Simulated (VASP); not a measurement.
# NaF (Villiaumite): NMR shieldings, part 2 of 3

Aim: NMR shielding tensors and field gradients of NaF (Villiaumite). The cell is of the rock-salt type, one of the forms listed for this formula. The start is a cell from a database of measured crystal structures.

VASP 6.6.1, plane waves and PAW; the level of theory is named at each step.

So far. Step 2 (Ground state): The cell has a gap of 6.28 eV on this mesh.

## (3) Shielding tensors

This step: chemical shifts by linear response (GIPAW), PBE; plane waves and PAW (Na_pv, F) (VASP 6.6.1).

LCHIMAG computes the induced currents by linear response. It needs tightly converged orbitals and a cutoff well above the default; LEFG adds the field gradients at no cost.

Contents of INCAR:

```
SYSTEM = NaF
PREC = Accurate
ENCUT = 560
EDIFF = 1E-09
NELM = 100
ISMEAR = 0
SIGMA = 0.01
LREAL = .FALSE.
ALGO = Normal
GGA = PE
NBANDS = 13
LWAVE = .FALSE.
LCHARG = .FALSE.
KPAR = 4
LCHIMAG = .TRUE.
LEFG = .TRUE.
DQ = 0.001
ICHIBARE = 1
LNMR_SYM_RED = .TRUE.
```

Contents of POSCAR:

```
NaF
1.0
    0.0000000000      2.3200000000      2.3200000000
    2.3200000000      0.0000000000      2.3200000000
    2.3200000000      2.3200000000      0.0000000000
Na F
1 1
Direct
    0.0000000000      0.0000000000      0.0000000000
    0.5000000000      0.5000000000      0.5000000000
```

Contents of KPOINTS:

```
Automatic mesh
0
Gamma
8 8 8
0 0 0
```

Potentials, in the order of the species: Na_pv and F (PBE family, release 64).

On the command line:

```sh
> mpirun -np 4 vasp_std
```

Log:

```text
[... set-up lines as in an earlier step ...]
 entering main loop
       N       E                     dE             d eps       ncg     rms          rms(c)
DAV:   1     0.112412832042E+03    0.11241E+03   -0.83114E+03   762   0.138E+03
DAV:   2    -0.335392339208E+01   -0.11577E+03   -0.10621E+03   799   0.360E+02
DAV:   3    -0.940300850662E+01   -0.60491E+01   -0.60267E+01   914   0.779E+01
DAV:   4    -0.945840905545E+01   -0.55401E-01   -0.55395E-01   834   0.775E+00
DAV:   5    -0.945899594725E+01   -0.58689E-03   -0.58689E-03   949   0.805E-01    0.542E+00
DAV:   6    -0.857183873518E+01    0.88716E+00   -0.32819E+00   897   0.160E+01    0.183E+00
DAV:   7    -0.856135586010E+01    0.10483E-01   -0.28391E-02   764   0.217E+00    0.105E+00
DAV:   8    -0.856270191670E+01   -0.13461E-02   -0.29299E-02   769   0.367E+00    0.142E-01
DAV:   9    -0.856342377946E+01   -0.72186E-03   -0.41276E-03   894   0.620E-01    0.117E-01
DAV:  10    -0.856332475974E+01    0.99020E-04   -0.70973E-04   784   0.320E-01    0.138E-02
DAV:  11    -0.856332295731E+01    0.18024E-05   -0.23955E-05   869   0.757E-02    0.274E-03
DAV:  12    -0.856332326926E+01   -0.31194E-06   -0.14015E-06   819   0.154E-02    0.215E-03
DAV:  13    -0.856332303951E+01    0.22975E-06   -0.35828E-07   794   0.561E-03    0.597E-04
DAV:  14    -0.856332298510E+01    0.54406E-07   -0.30883E-08   938   0.264E-03    0.352E-05
DAV:  15    -0.856332300020E+01   -0.15100E-07   -0.18970E-09   801   0.394E-04    0.544E-05
DAV:  16    -0.856332300063E+01   -0.43428E-09   -0.12584E-10   477   0.102E-04
ion   1
     0.0000000    -0.0000000    -0.0000000     0.0000000    -0.0000000    -0.0000000
     0.0000330    -0.0000000    -0.0000000     0.0000000    -0.0000000    -0.0000000
     0.0000455    -0.0000000    -0.0000000     0.0000000    -0.0000000    -0.0000000
     0.0000627    -0.0000000    -0.0000000     0.0000000    -0.0000000    -0.0000000
     0.0000863    -0.0000000    -0.0000000     0.0000000    -0.0000000    -0.0000000

     0.0000000    -0.0000000    -0.0000000     0.0000000    -0.0000000    -0.0000000
     0.0000330    -0.0000000    -0.0000000     0.0000000    -0.0000000    -0.0000000
     0.0000455    -0.0000000    -0.0000000     0.0000000    -0.0000000    -0.0000000
     0.0000627    -0.0000000    -0.0000000     0.0000000    -0.0000000    -0.0000000
     0.0000863    -0.0000000    -0.0000000     0.0000000    -0.0000000    -0.0000000

ion   2
     0.0000000     0.0000000     0.0000000     0.0000000    -0.0000000    -0.0000000
     0.0000310     0.0000000     0.0000000     0.0000000    -0.0000000    -0.0000000
     0.0000427     0.0000000     0.0000000     0.0000000    -0.0000000    -0.0000000
     0.0000588     0.0000000     0.0000000     0.0000000    -0.0000000    -0.0000000
     0.0000810     0.0000000     0.0000000     0.0000000    -0.0000000    -0.0000000

     0.0000000     0.0000000     0.0000000     0.0000000    -0.0000000    -0.0000000
     0.0000310     0.0000000     0.0000000     0.0000000    -0.0000000    -0.0000000
     0.0000427     0.0000000     0.0000000     0.0000000    -0.0000000    -0.0000000
     0.0000588     0.0000000     0.0000000     0.0000000    -0.0000000    -0.0000000
     0.0000810     0.0000000     0.0000000     0.0000000    -0.0000000    -0.0000000

   1 F= -.85633230E+01 E0= -.85633230E+01  d E =-.399723E-14
DAV:   1    -0.185147327538E+03   -0.18515E+03    0.00000E+00     0   0.000E+00
DAV:   2    -0.185147327538E+03    0.00000E+00    0.00000E+00     0   0.000E+00
BDIR= 1  IDIR= 2  IQ= -1
DAV:   1    -0.370292480264E+03   -0.37029E+03   -0.11257E-02   894   0.897E-01
DAV:   2    -0.370292520580E+03   -0.40317E-04   -0.40317E-04   829   0.176E-01
DAV:   3    -0.370292520787E+03   -0.20694E-06   -0.20692E-06   914   0.149E-02
DAV:   4    -0.370292520790E+03   -0.28435E-08   -0.28318E-08   824   0.172E-03
DAV:   5    -0.370292520790E+03   -0.13074E-11   -0.56340E-10   752   0.210E-04
       N       E                     dE             d eps       ncg     rms
RMM:   1    -0.379369615899E+02   -0.37937E+02   -0.20708E+02  1361   0.857E+01
RMM:   2    -0.387696162244E+02   -0.83265E+00   -0.32475E+00  1452   0.139E+01
RMM:   3    -0.388377883919E+02   -0.68172E-01   -0.35417E-01  1518   0.471E+00
RMM:   4    -0.388418229900E+02   -0.40346E-02   -0.13387E-02  1545   0.842E-01
RMM:   5    -0.388420706191E+02   -0.24763E-03   -0.61666E-04  1502   0.146E-01
RMM:   6    -0.388420920145E+02   -0.21395E-04   -0.66846E-05  1539   0.439E-02
RMM:   7    -0.388420945149E+02   -0.25004E-05   -0.61283E-06  1481   0.937E-03
RMM:   8    -0.388420947429E+02   -0.22797E-06   -0.58471E-07  1436   0.265E-03
RMM:   9    -0.388420947667E+02   -0.23822E-07   -0.58805E-08  1256   0.737E-04
RMM:  10    -0.388420947695E+02   -0.28570E-08   -0.67134E-09  1053   0.217E-04
RMM:  11    -0.388420947699E+02   -0.37244E-09   -0.85969E-10   924   0.853E-05
BDIR= 1  IDIR= 2  IQ=  0
DAV:   1    -0.370294649538E+03   -0.37029E+03   -0.81607E-12   417   0.224E-05
DAV:   2    -0.370294649538E+03   -0.27455E-10   -0.45850E-13   412   0.673E-06
       N       E                     dE             d eps       ncg     rms
RMM:   1    -0.379442452946E+02   -0.37944E+02   -0.20701E+02  1361   0.857E+01
RMM:   2    -0.387782649381E+02   -0.83402E+00   -0.32537E+00  1444   0.139E+01
RMM:   3    -0.388465803675E+02   -0.68315E-01   -0.35419E-01  1519   0.470E+00
RMM:   4    -0.388505841334E+02   -0.40038E-02   -0.13126E-02  1529   0.824E-01
RMM:   5    -0.388508275279E+02   -0.24339E-03   -0.61263E-04  1481   0.145E-01
RMM:   6    -0.388508486196E+02   -0.21092E-04   -0.65355E-05  1508   0.433E-02
RMM:   7    -0.388508512242E+02   -0.26047E-05   -0.61288E-06  1466   0.943E-03
RMM:   8    -0.388508514528E+02   -0.22855E-06   -0.60245E-07  1389   0.266E-03
RMM:   9    -0.388508514769E+02   -0.24090E-07   -0.57592E-08  1231   0.730E-04
RMM:  10    -0.388508514797E+02   -0.28070E-08   -0.67110E-09  1043   0.216E-04
RMM:  11    -0.388508514801E+02   -0.36516E-09   -0.83741E-10   928   0.844E-05
BDIR= 1  IDIR= 2  IQ=  1
DAV:   1    -0.370296769109E+03   -0.37030E+03   -0.11256E-02   904   0.897E-01
DAV:   2    -0.370296809487E+03   -0.40378E-04   -0.40378E-04   819   0.176E-01
DAV:   3    -0.370296809698E+03   -0.21097E-06   -0.21095E-06   929   0.151E-02
DAV:   4    -0.370296809701E+03   -0.29892E-08   -0.29741E-08   829   0.176E-03
DAV:   5    -0.370296809701E+03   -0.49454E-11   -0.61538E-10   767   0.216E-04
       N       E                     dE             d eps       ncg     rms
RMM:   1    -0.379514004539E+02   -0.37951E+02   -0.20695E+02  1361   0.857E+01
RMM:   2    -0.387867162626E+02   -0.83532E+00   -0.32592E+00  1452   0.139E+01
[...]
N       E                     dE             d eps       ncg     rms
RMM:   1    -0.393416412295E+02   -0.39342E+02   -0.19818E+02  1395   0.872E+01
RMM:   2    -0.403534705367E+02   -0.10118E+01   -0.42401E+00  1490   0.143E+01
RMM:   3    -0.404377629875E+02   -0.84292E-01   -0.40430E-01  1550   0.517E+00
RMM:   4    -0.404427291864E+02   -0.49662E-02   -0.19959E-02  1603   0.111E+00
RMM:   5    -0.404430789744E+02   -0.34979E-03   -0.82417E-04  1569   0.181E-01
RMM:   6    -0.404431078050E+02   -0.28831E-04   -0.92429E-05  1569   0.454E-02
RMM:   7    -0.404431112917E+02   -0.34868E-05   -0.75179E-06  1565   0.112E-02
RMM:   8    -0.404431116483E+02   -0.35656E-06   -0.98975E-07  1555   0.321E-03
RMM:   9    -0.404431116979E+02   -0.49646E-07   -0.11120E-07  1359   0.924E-04
RMM:  10    -0.404431117038E+02   -0.58056E-08   -0.15609E-08  1204   0.304E-04
RMM:  11    -0.404431117046E+02   -0.84341E-09   -0.19136E-09  1042   0.110E-04
BDIR= 3  IDIR= 1  IQ=  0
DAV:   1    -0.370294649538E+03   -0.37029E+03   -0.80612E-12   417   0.224E-05
DAV:   2    -0.370294649538E+03    0.12108E-10   -0.61732E-13   412   0.673E-06
       N       E                     dE             d eps       ncg     rms
RMM:   1    -0.393443571140E+02   -0.39344E+02   -0.19827E+02  1395   0.872E+01
RMM:   2    -0.403568556922E+02   -0.10125E+01   -0.42444E+00  1482   0.143E+01
RMM:   3    -0.404411131132E+02   -0.84257E-01   -0.40400E-01  1540   0.515E+00
RMM:   4    -0.404460709310E+02   -0.49578E-02   -0.19921E-02  1575   0.110E+00
RMM:   5    -0.404464199457E+02   -0.34901E-03   -0.82356E-04  1540   0.180E-01
RMM:   6    -0.404464486332E+02   -0.28687E-04   -0.91747E-05  1548   0.452E-02
RMM:   7    -0.404464521079E+02   -0.34747E-05   -0.75086E-06  1535   0.111E-02
RMM:   8    -0.404464524628E+02   -0.35494E-06   -0.98450E-07  1499   0.318E-03
RMM:   9    -0.404464525122E+02   -0.49354E-07   -0.11051E-07  1299   0.911E-04
RMM:  10    -0.404464525179E+02   -0.57387E-08   -0.15429E-08  1151   0.302E-04
RMM:  11    -0.404464525187E+02   -0.83192E-09   -0.18860E-09  1013   0.110E-04
BDIR= 3  IDIR= 1  IQ=  1
DAV:   1    -0.370295067836E+03   -0.37030E+03   -0.11288E-02   889   0.891E-01
DAV:   2    -0.370295111526E+03   -0.43690E-04   -0.43690E-04   834   0.176E-01
DAV:   3    -0.370295111766E+03   -0.24043E-06   -0.24043E-06   914   0.150E-02
DAV:   4    -0.370295111770E+03   -0.35536E-08   -0.35244E-08   824   0.176E-03
DAV:   5    -0.370295111770E+03   -0.72589E-10   -0.71504E-10   786   0.226E-04
       N       E                     dE             d eps       ncg     rms
RMM:   1    -0.393468640748E+02   -0.39347E+02   -0.19833E+02  1395   0.872E+01
RMM:   2    -0.403597969148E+02   -0.10129E+01   -0.42469E+00  1491   0.143E+01
RMM:   3    -0.404441765132E+02   -0.84380E-01   -0.40391E-01  1551   0.515E+00
RMM:   4    -0.404491351477E+02   -0.49586E-02   -0.19953E-02  1608   0.111E+00
RMM:   5    -0.404494838437E+02   -0.34870E-03   -0.82361E-04  1572   0.180E-01
RMM:   6    -0.404495124488E+02   -0.28605E-04   -0.91391E-05  1567   0.453E-02
RMM:   7    -0.404495159165E+02   -0.34677E-05   -0.75065E-06  1563   0.111E-02
RMM:   8    -0.404495162703E+02   -0.35383E-06   -0.98124E-07  1548   0.321E-03
RMM:   9    -0.404495163195E+02   -0.49123E-07   -0.11003E-07  1353   0.919E-04
RMM:  10    -0.404495163252E+02   -0.56809E-08   -0.15274E-08  1194   0.303E-04
RMM:  11    -0.404495163260E+02   -0.82154E-09   -0.18608E-09  1051   0.109E-04
BDIR= 3  IDIR= 2  IQ= -1
DAV:   1    -0.370292480264E+03   -0.37029E+03   -0.11257E-02   894   0.897E-01
DAV:   2    -0.370292520580E+03   -0.40317E-04   -0.40317E-04   829   0.176E-01
DAV:   3    -0.370292520787E+03   -0.20695E-06   -0.20692E-06   914   0.149E-02
DAV:   4    -0.370292520790E+03   -0.28307E-08   -0.28318E-08   824   0.172E-03
DAV:   5    -0.370292520790E+03   -0.24272E-10   -0.56388E-10   752   0.210E-04
       N       E                     dE             d eps       ncg     rms
RMM:   1    -0.397223903025E+02   -0.39722E+02   -0.22561E+02  1371   0.872E+01
RMM:   2    -0.407426081123E+02   -0.10202E+01   -0.42847E+00  1456   0.146E+01
RMM:   3    -0.408282667207E+02   -0.85659E-01   -0.44591E-01  1519   0.532E+00
RMM:   4    -0.408329725737E+02   -0.47059E-02   -0.18111E-02  1574   0.992E-01
RMM:   5    -0.408332822610E+02   -0.30969E-03   -0.82619E-04  1513   0.175E-01
RMM:   6    -0.408333082932E+02   -0.26032E-04   -0.86531E-05  1540   0.479E-02
RMM:   7    -0.408333114195E+02   -0.31263E-05   -0.68834E-06  1530   0.112E-02
RMM:   8    -0.408333117288E+02   -0.30935E-06   -0.83661E-07  1488   0.313E-03
RMM:   9    -0.408333117710E+02   -0.42225E-07   -0.96538E-08  1299   0.857E-04
RMM:  10    -0.408333117760E+02   -0.49700E-08   -0.13004E-08  1141   0.281E-04
RMM:  11    -0.408333117767E+02   -0.71308E-09   -0.16547E-09   982   0.100E-04
BDIR= 3  IDIR= 2  IQ=  0
DAV:   1    -0.370294649538E+03   -0.37029E+03   -0.80572E-12   417   0.224E-05
DAV:   2    -0.370294649538E+03    0.71623E-10   -0.32859E-13   412   0.673E-06
       N       E                     dE             d eps       ncg     rms
RMM:   1    -0.397144831646E+02   -0.39714E+02   -0.22556E+02  1371   0.872E+01
RMM:   2    -0.407331226204E+02   -0.10186E+01   -0.42746E+00  1442   0.146E+01
RMM:   3    -0.408185406869E+02   -0.85418E-01   -0.44548E-01  1509   0.532E+00
RMM:   4    -0.408232274658E+02   -0.46868E-02   -0.17931E-02  1536   0.975E-01
RMM:   5    -0.408235357570E+02   -0.30829E-03   -0.82413E-04  1480   0.174E-01
RMM:   6    -0.408235618517E+02   -0.26095E-04   -0.86772E-05  1526   0.479E-02
RMM:   7    -0.408235649821E+02   -0.31304E-05   -0.68861E-06  1492   0.112E-02
RMM:   8    -0.408235652927E+02   -0.31066E-06   -0.84073E-07  1437   0.312E-03
RMM:   9    -0.408235653352E+02   -0.42472E-07   -0.97104E-08  1261   0.856E-04
RMM:  10    -0.408235653402E+02   -0.50337E-08   -0.13174E-08  1094   0.281E-04
RMM:  11    -0.408235653410E+02   -0.72414E-09   -0.16823E-09   951   0.101E-04
BDIR= 3  IDIR= 2  IQ=  1
DAV:   1    -0.370296769109E+03   -0.37030E+03   -0.11256E-02   904   0.897E-01
DAV:   2    -0.370296809487E+03   -0.40378E-04   -0.40378E-04   819   0.176E-01
DAV:   3    -0.370296809698E+03   -0.21090E-06   -0.21095E-06   929   0.151E-02
DAV:   4    -0.370296809701E+03   -0.29947E-08   -0.29741E-08   829   0.176E-03
DAV:   5    -0.370296809701E+03   -0.51671E-10   -0.61534E-10   767   0.216E-04
       N       E                     dE             d eps       ncg     rms
RMM:   1    -0.397063770784E+02   -0.39706E+02   -0.22550E+02  1371   0.872E+01
RMM:   2    -0.407231976960E+02   -0.10168E+01   -0.42628E+00  1454   0.146E+01
RMM:   3    -0.408085147549E+02   -0.85317E-01   -0.44514E-01  1517   0.534E+00
RMM:   4    -0.408132006958E+02   -0.46859E-02   -0.17929E-02  1570   0.977E-01
RMM:   5    -0.408135090084E+02   -0.30831E-03   -0.82273E-04  1507   0.174E-01
RMM:   6    -0.408135352186E+02   -0.26210E-04   -0.87296E-05  1545   0.481E-02
RMM:   7    -0.408135383581E+02   -0.31395E-05   -0.68927E-06  1526   0.113E-02
RMM:   8    -0.408135386704E+02   -0.31231E-06   -0.84558E-07  1497   0.314E-03
RMM:   9    -0.408135387132E+02   -0.42842E-07   -0.98236E-08  1304   0.874E-04
RMM:  10    -0.408135387183E+02   -0.51156E-08   -0.13374E-08  1146   0.283E-04
RMM:  11    -0.408135387191E+02   -0.73652E-09   -0.17139E-09   985   0.101E-04
       N       E                     dE             d eps       ncg     rms
RLQ:   1    -0.116411997127E+01   -0.11641E+01   -0.51966E+01   941   0.887E+01
RLQ:   2    -0.118142210422E+01   -0.17302E-01   -0.60164E-02  1175   0.111E+00
RLQ:   3    -0.118283550162E+01   -0.14134E-02   -0.23177E-03  1199   0.257E-01
RLQ:   4    -0.118293694176E+01   -0.10144E-03   -0.30478E-04  1205   0.460E-02
RLQ:   5    -0.118294552996E+01   -0.85882E-05   -0.91869E-06  1187   0.995E-03
RLQ:   6    -0.118294599116E+01   -0.46120E-06   -0.15177E-06   980   0.249E-03
RLQ:   7    -0.118294604634E+01   -0.55179E-07   -0.61459E-08   834   0.630E-04
RLQ:   8    -0.118294604936E+01   -0.30232E-08   -0.98299E-09   678   0.182E-04
RLQ:   9    -0.118294604973E+01   -0.37184E-09   -0.47473E-10   600   0.713E-05
```

Run time: 4.2 min. Hardware: 4 MPI ranks of AMD EPYC 7R43, shared host; peak memory 0.62 GiB.

From OUTCAR (step 3):

```text
The static configuration has the point symmetry O_h .

 Found     29 irreducible k-points:

   k-points           NKPTS =     29   k-points in BZ     NKDIM =     29   number of bands    NBANDS=     13

   dimension x,y,z NGX =    28 NGY =   28 NGZ =   28
   dimension x,y,z NGXF=    56 NGYF=   56 NGZF=   56

   ENCUT  =  560.0 eV  41.16 Ry    6.42 a.u.   6.33  6.33  6.33*2*pi/ulx,y,z

   NELECT =      14.0000    total number of electrons

  Total        0.2855079      0.2855079      0.2855079      0.0000000      0.0000000     -0.0000000
  in kB       18.3161731     18.3161731     18.3161731      0.0000000      0.0000000     -0.0000000
  external PRESSURE =      18.3161731 kB  Pullay stress =       0.0000000 kB

  energy-cutoff  :      560.00
  volume of cell :       24.97
      direct lattice vectors                 reciprocal lattice vectors
     0.000000000  2.320000000  2.320000000    -0.215517241  0.215517241  0.215517241
     2.320000000  0.000000000  2.320000000     0.215517241 -0.215517241  0.215517241
     2.320000000  2.320000000  0.000000000     0.215517241  0.215517241 -0.215517241

 POSITION                                       TOTAL-FORCE (eV/Angst)
 -----------------------------------------------------------------------------------
      0.00000      0.00000      0.00000        -0.000000      0.000000     -0.000000
      2.32000      2.32000      2.32000         0.000000     -0.000000      0.000000
 -----------------------------------------------------------------------------------
    total drift:                                0.000000      0.000000      0.000000

 Electric field gradients after diagonalization (V/A^2)
 (convention: |V_zz| > |V_xx| > |V_yy|)
----------------------------------------------------------------------
 ion       V_xx      V_yy      V_zz     asymmetry (V_yy - V_xx)/ V_zz
----------------------------------------------------------------------
   1       0.002     0.002    -0.004       0.000
   2      -0.002    -0.002     0.003       0.000
----------------------------------------------------------------------

  ORBITAL MAGNETIC SUSCEPTIBILITY, excluding core contribution
 -------------------------------------------------------------
  Approximate magnetic susceptibility, pGv (10^-6 cm^3/mole)
     1        -10.108604          0.000000          0.000000
     2         -0.000000        -10.108604          0.000000
     3         -0.000000          0.000000        -10.108604
 -------------------------------------------------------------
  Approximate magnetic susceptibility, vGv (10^-6 cm^3/mole)
     1        -10.799983         -0.000000          0.000000
     2          0.000000        -10.799983          0.000000
     3         -0.000000          0.000000        -10.799983

  CSA tensor (J. Mason, Solid State Nucl. Magn. Reson. 2, 285 (1993))
  for chemical shielding  (including the isotropic core contribution)

  BDIR labels direction of applied magnetic field (i.e. B0)
  For BDIR==1, B0 along x-axis, etc.
  Induced field listed along cartesian directions for each BDIR
 ------------------------------------------------------------------------------------------
                 EXCLUDING G=0 CONTRIBUTION              INCLUDING G=0 CONTRIBUTION
 ------------------------------------------------------------------------------------------
  ion  BDIR            X           Y           Z                X           Y           Z
          (   iso_shield        span        skew ) (   iso_shield        span        skew )
 ------------------------------------------------------------------------------------------
    1     1     537.8095      0.0000      0.0000         544.1585      0.0000      0.0000
          2       0.0000    537.8095     -0.0000           0.0000    544.1585     -0.0000
          3       0.0000      0.0000    537.8095           0.0000      0.0000    544.1585
          (     537.8095      0.0000      0.0000 ) (     544.1585      0.0000      0.0000 )

    2     1     385.3000      0.0000      0.0000         391.6490      0.0000      0.0000
          2      -0.0000    385.3000      0.0000          -0.0000    391.6490      0.0000
          3      -0.0000     -0.0000    385.3000          -0.0000     -0.0000    391.6490
          (     385.3000      0.0000      0.0000 ) (     391.6490      0.0000      0.0000 )
 ------------------------------------------------------------------------------------------

[... 3 parts as in an earlier step ...]

[... 2 further parts left out ...]
```

Numbers from this step:

```
Fermi energy : -2.054 eV
pressure     : 1.832 GPa
```

Valence and core; the G = 0 term is that of a spherical sample. NMR shielding, by row:

| atom | isotropic shielding (ppm) | span (ppm) | skew | isotropic shielding without the G = 0 term (ppm) |
| --- | --- | --- | --- | --- |
| Na1 | 544.2 | 0 | - | 537.8 |
| F2 | 391.6 | 0 | - | 385.3 |

Electric field gradients, by row:

| atom | Vxx (V/Å²) | Vyy (V/Å²) | Vzz (V/Å²) | asymmetry |
| --- | --- | --- | --- | --- |
| Na1 | 0.002 | 0.002 | -0.004 | - |
| F2 | -0.002 | -0.002 | 0.003 | - |

[end of part 2 of 3]

[Lines on the potential files, build, host, timing and source positions are cut from VASP's logs without a mark.]

[Logs are printed without paths, hosts, clocks, repeated set-up lines and the standing remarks that a program may print on its own settings, such as how far it seeks lower states.]

[Hosts, paths, dates, database ids (printed as entryN), source tags and the programs' standing remarks are cut or masked in the printed files.]
